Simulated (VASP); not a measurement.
# Be5Au (F-43m) in VASP: further runs, part 2 of 2

VASP 6.6.1.

## Step 3: Relaxation of cell and atoms, r2SCAN

This run uses another cell than the first one, of 9.44 Å³/atom.

Input file POSCAR:

```
Be5Au
1.0
    0.0000000000      3.0485000000      3.0485000000
    3.0485000000      0.0000000000      3.0485000000
    3.0485000000      3.0485000000      0.0000000000
Be Au
5 1
Direct
    0.6250000000      0.6250000000      0.6250000000
    0.1250000000      0.6250000000      0.6250000000
    0.6250000000      0.6250000000      0.1250000000
    0.6250000000      0.1250000000      0.6250000000
    0.2500000000      0.2500000000      0.2500000000
    0.0000000000      0.0000000000      0.0000000000
```

Input file INCAR.step1:

```
PREC = Accurate ; ENCUT = 600
ISMEAR = 0 ; SIGMA = 0.1
LREAL = F ; LASPH = T
NELM = 80 ; GGA = PE
ALGO = Normal ; EDIFF = 1E-4
LWAVE = T ; LCHARG = F
```

Input file INCAR.step2:

```
PREC = Accurate ; ENCUT = 600
EDIFF = 1E-7 ; ISMEAR = 0
SIGMA = 0.1 ; LREAL = F
LASPH = T ; NELM = 80
ALGO = Normal ; ISIF = 3
LWAVE = F ; LCHARG = F
METAGGA = R2SCAN ; LMIXTAU = T
IBRION = 2 ; NSW = 100
EDIFFG = -0.005 ; ISTART = 1
```

Input file KPOINTS:

```
regular mesh
0
Gamma
  10 10 10
```

Potentials or basis: VASP PAW PBE potentials, release 64 (Be, Au).

On the command line:

```sh
$ cat potpaw_PBE.64/Be/POTCAR potpaw_PBE.64/Au/POTCAR > POTCAR
$ cp INCAR.step1 INCAR
$ mpirun -np 1 vasp_std > vasp.out
$ cp INCAR.step2 INCAR
$ mpirun -np 1 vasp_std > vasp.out
```

OUTCAR:

```text
PREC = Accurate
   ENCUT = 600
   EDIFF = 1E-7
   ISMEAR = 0
   LREAL = F
   LASPH = T
   NELM = 80
   ISIF = 3
   METAGGA = R2SCAN
   IBRION = 2
   NSW = 100
   EDIFFG = -0.005
   ISTART = 1

 ion  position               nearest neighbor table
   1  0.625  0.625  0.625-   2 2.16   3 2.16   4 2.16   3 2.16   4 2.16   2 2.16   6 2.53   6 2.53
                             6 2.53
   2  0.125  0.625  0.625-   1 2.16   3 2.16   4 2.16   1 2.16   3 2.16   4 2.16   6 2.53   6 2.53
                             6 2.53
   3  0.625  0.625  0.125-   1 2.16   1 2.16   2 2.16   4 2.16   4 2.16   2 2.16   6 2.53   6 2.53
                             6 2.53
   4  0.625  0.125  0.625-   1 2.16   3 2.16   1 2.16   2 2.16   3 2.16   2 2.16   6 2.53   6 2.53
                             6 2.53
   5  0.250  0.250  0.250-   6 2.64   6 2.64   6 2.64   6 2.64
   6  0.000  0.000  0.000-   1 2.53   3 2.53   1 2.53   3 2.53   2 2.53   4 2.53   2 2.53   3 2.53
                             4 2.53   1 2.53   2 2.53   4 2.53   5 2.64   5 2.64   5 2.64   5 2.64

  LATTYP: Found a face centered cubic cell.
 ALAT       =     6.0970000000

  Lattice vectors:

 A1 = (   0.0000000000,   3.0485000000,   3.0485000000)
 A2 = (   3.0485000000,   0.0000000000,   3.0485000000)
 A3 = (   3.0485000000,   3.0485000000,   0.0000000000)

Analysis of symmetry for initial positions (statically):
=====================================================================
 Subroutine PRICEL returns:
 Original cell was already a primitive cell.

 Routine SETGRP: Setting up the symmetry group for a
 face centered cubic supercell.

 Subroutine GETGRP returns: Found 24 space group operations
 (whereof 24 operations were pure point group operations)
 out of a pool of 48 trial point group operations.

The static configuration has the point symmetry T_d .

Analysis of symmetry for dynamics (positions and initial velocities):
=====================================================================
 Subroutine PRICEL returns:
 Original cell was already a primitive cell.

 Routine SETGRP: Setting up the symmetry group for a
 face centered cubic supercell.

 Subroutine GETGRP returns: Found 24 space group operations
 (whereof 24 operations were pure point group operations)
 out of a pool of 48 trial point group operations.

The dynamic configuration has the point symmetry T_d .

 Subroutine INISYM returns: Found 24 space group operations
 (whereof 24 operations are pure point group operations),
 and found     1 'primitive' translations

----------------------------------------------------------------------------------------

                                     Primitive cell

  volume of cell :      56.6616

  direct lattice vectors                    reciprocal lattice vectors
     0.000000000  3.048500000  3.048500000    -0.164015089  0.164015089  0.164015089
     3.048500000  0.000000000  3.048500000     0.164015089 -0.164015089  0.164015089
     3.048500000  3.048500000  0.000000000     0.164015089  0.164015089 -0.164015089

  length of vectors
     4.311230045  4.311230045  4.311230045     0.284082468  0.284082468  0.284082468

  position of ions in fractional coordinates (direct lattice)
     0.625000000  0.625000000  0.625000000
     0.125000000  0.625000000  0.625000000
     0.625000000  0.625000000  0.125000000
[... 78 lines left out ...]
   ISPIN  =      1    spin polarized calculation?
   LNONCOLLINEAR =      F non collinear calculations
   LSORBIT =      F    spin-orbit coupling
   LASPH  =      T    aspherical Exc in radial PAW
   ENCUT  =  600.0 eV  44.10 Ry    6.64 a.u.   8.61  8.61  8.61*2*pi/ulx,y,z
   NELM   =     80;   NELMIN=  2; NELMDL=  0     # of ELM steps
   EDIFF  = 0.1E-06   stopping-criterion for ELM
   LREAL  =      F    real-space projection
   EDIFFG = -.5E-02   stopping-criterion for IOM
   NSW    =    100    number of steps for IOM
   IBRION =      2    ionic relax: 0-MD 1-quasi-New 2-CG
   NFREE  =      1    steps in history (QN), initial steepest desc. (CG)
   ISIF   =      3    stress and relaxation
   ISYM   =      2    0-nonsym 1-usesym 2-fastsym
   POTIM  = 0.5000    time-step for ionic-motion
   TEBEG  =    0.0;   TEEND  =   0.0 temperature during run
   PSTRESS=    0.0 pullay stress
   NELECT =      21.0000    total number of electrons
   NUPDOWN=      -1.0000    fix difference up-down
   EMIN   =  10.00;   EMAX   =-10.00  energy-range for DOS
   EFERMI =   0.00;   METHOD = LEGACY
   ISMEAR =     0;   SIGMA  =   0.10  broadening in eV -4-tet -1-fermi 0-gaus
   EFERMI_NEDOS =   21; number of points for ismear=-14 and -15
   IALGO  =     38    algorithm
   IMIX   =      4    mixing-type and parameters
     AMIX     =   0.40;   BMIX     =  1.00
     AMIX_MAG =   1.60;   BMIX_MAG =  1.00
  volume/ion in A,a.u.               =       9.44        63.73
  Fermi-wavevector in a.u.,A,eV,Ry     =   1.175940  2.222204 18.814602  1.382834
  Thomas-Fermi vector in A             =   2.312312
   LORBIT       =      0    0 simple, 1 ext, 2 COOP (PROOUT), +10 PAW based schemes
   METAGGA = R2SCAN    functional components
   LHFCALC =     F    Hartree Fock is set to
   AEXX    =    0.0000 exact exchange contribution
   IVDW    =     0    specifies the selected vdW correction
   LEPSILON=     F    determine dielectric tensor
   LRPA    =     F    only Hartree local field effects (RPA)
 conjugate gradient relaxation of ions
 non-spin polarized calculation
 Gauss-broadening in eV      SIGMA  =   0.10
  energy-cutoff  :      600.00
  volume of cell :       56.66
 maximum number of plane-waves:      1917
   NGX = 17   NGY = 17   NGZ = 17

--------------------------------------- Ionic step        1  -------------------------------------------

 number of electron      20.9999999 magnetization

 Free energy of the ion-electron system (eV)
  ---------------------------------------------------
  ext. energy  EPLUGINS =         0.00000000
  ---------------------------------------------------
  free energy    TOTEN  =       -72.84993521 eV

  energy without entropy =      -72.84434224  energy(sigma->0) =      -72.84713872

------------------------ aborting loop because EDIFF is reached ----------------------------------------

  FORCE on cell =-STRESS in cart. coord.  units (eV):
  Direction    XX          YY          ZZ          XY          YZ          ZX
  --------------------------------------------------------------------------------------
  -------------------------------------------------------------------------------------
  Total        0.0673353      0.0673353      0.0673353      0.0000000      0.0000000     -0.0000000
  in kB        1.9039920      1.9039920      1.9039920      0.0000000      0.0000000     -0.0000000
  external PRESSURE =       1.9039920 kB  Pullay stress =       0.0000000 kB
[... 67 lines left out ...]
--------------------------------------- Ionic step        3  -------------------------------------------

 number of electron      20.9999999 magnetization

 Free energy of the ion-electron system (eV)
  ---------------------------------------------------
  ext. energy  EPLUGINS =         0.00000000
  ---------------------------------------------------
  free energy    TOTEN  =       -72.85039990 eV

  energy without entropy =      -72.84483118  energy(sigma->0) =      -72.84761554

 E-fermi :   8.6830     XC(G=0): -12.1077

 val. band max:        8.6721365733   @ k =   0.2000   0.1000   0.0000
 cond. band min:       8.7787249927   @ k =  -0.2000   0.3000   0.1000
 fundamental gap:      0.1065884193
 Fermi energy:         8.6829511081

 k-point     1 :       0.0000    0.0000    0.0000
  band No.  band energies     occupation
      1      -3.9570      2.00000
      2       0.8163      2.00000
      3       0.8163      2.00000
      4       0.8163      2.00000
      5       1.3265      2.00000
      6       1.3265      2.00000
      7       4.0789      2.00000
      8       7.1440      2.00000
      9       7.1440      2.00000
     10       7.1440      2.00000
     11      10.2187      0.00000
     12      10.5121      0.00000
     13      10.5121      0.00000
     14      10.5121      0.00000
[... 377 lines left out ...]
      1      -2.1196      2.00000
      2       0.1723      2.00000
      3       0.4577      2.00000
      4       1.4321      2.00000
      5       1.6160      2.00000
      6       1.7638      2.00000
      7       2.8516      2.00000
      8       4.1039      2.00000
      9       4.2799      2.00000
     10       5.0403      2.00000
     11       7.3407      2.00000
     12      12.3917      0.00000
     13      12.9491      0.00000
     14      13.9729      0.00000

 [... further k-points ...]

------------------------ aborting loop because EDIFF is reached ----------------------------------------

  FORCE on cell =-STRESS in cart. coord.  units (eV):
  Direction    XX          YY          ZZ          XY          YZ          ZX
  --------------------------------------------------------------------------------------
  -------------------------------------------------------------------------------------
  Total       -0.0100878     -0.0100878     -0.0100878     -0.0000000     -0.0000000     -0.0000000
  in kB       -0.2848420     -0.2848420     -0.2848420     -0.0000000     -0.0000000     -0.0000000
  external PRESSURE =      -0.2848420 kB  Pullay stress =       0.0000000 kB
[... 21 lines left out ...]
  FREE ENERGIE OF THE ION-ELECTRON SYSTEM (eV)
  ---------------------------------------------------
  free  energy   TOTEN  =       -72.8503999012 eV

  energy  without entropy=      -72.8448311808  energy(sigma->0) =      -72.84761554

 reached required accuracy - stopping structural energy minimisation
```

Run time: 5.6 min. Hardware: 1 thread of Intel Xeon 8259CL, shared host; peak memory 0.25 GiB.

What came out:

- Free energy: -72.8504 eV
- Relaxed volume: 9.46 Å³/atom
- Relaxed cell: a = 4.313 Å, b = 4.313 Å, c = 4.313 Å, α = 60.00°, β = 60.00°, γ = 60.00°
- Space group after relaxing (to 0.1 Å): F-43m (No. 216)
- Energy gained by relaxing: 0.1 meV/atom
- Ionic steps: 3
- Pressure after relaxing: 0.0 GPa
- Band gap on the k mesh: zero (an odd number of electrons rules out a gap without spin polarisation)

The path:
```
step  energy change (eV)  largest force (eV/Å)  pressure (GPa)  volume (Å³)
   1              0.0000                0.0711            0.19        56.66
   2             -0.0005                0.0085           -0.06        56.75
   3             -0.0005                0.0019           -0.03        56.74
```

Final structure:
```cif
data_structure
_symmetry_space_group_name_H-M 'P 1'
_symmetry_Int_Tables_number 1
_cell_length_a 4.3133
_cell_length_b 4.3133
_cell_length_c 4.3133
_cell_angle_alpha 60.000
_cell_angle_beta 60.000
_cell_angle_gamma 60.000
_cell_volume 56.74
loop_
_atom_site_label
_atom_site_type_symbol
_atom_site_fract_x
_atom_site_fract_y
_atom_site_fract_z
_atom_site_occupancy
Be1 Be 0.62472 0.62472 0.62472 1
Be2 Be 0.12585 0.62472 0.62472 1
Be3 Be 0.62472 0.62472 0.12585 1
Be4 Be 0.62472 0.12585 0.62472 1
Be5 Be 0.25000 0.25000 0.25000 1
Au1 Au 0.00000 0.00000 0.00000 1
```

Levels at points of the mesh, in eV from the Fermi level:
| k point | band 7 | band 8 | band 9 | band 10 | band 11 | band 12 | band 13 | band 14 |
| --- | --- | --- | --- | --- | --- | --- | --- | --- |
| (0.00, 0.00, 0.00) | -4.60 | -1.54 | -1.54 | -1.54 | 1.54 | 1.83 | 1.83 | 1.83 |
| (0.50, 0.00, 0.00) | -6.80 | -4.05 | -2.85 | -2.85 | 0.79 | 0.79 | 1.80 | 4.45 |
| (0.50, 0.50, 0.00) | -6.71 | -5.24 | -5.24 | -3.77 | -1.76 | 4.59 | 5.45 | 5.45 |

Caveat: the PAW data sets were made with another functional, which shifts forces and pressure a little; spin-orbit coupling is left out, which moves the levels of the heavy elements.

The gap in the log of VASP goes by the Fermi energy; the results here count the filled bands.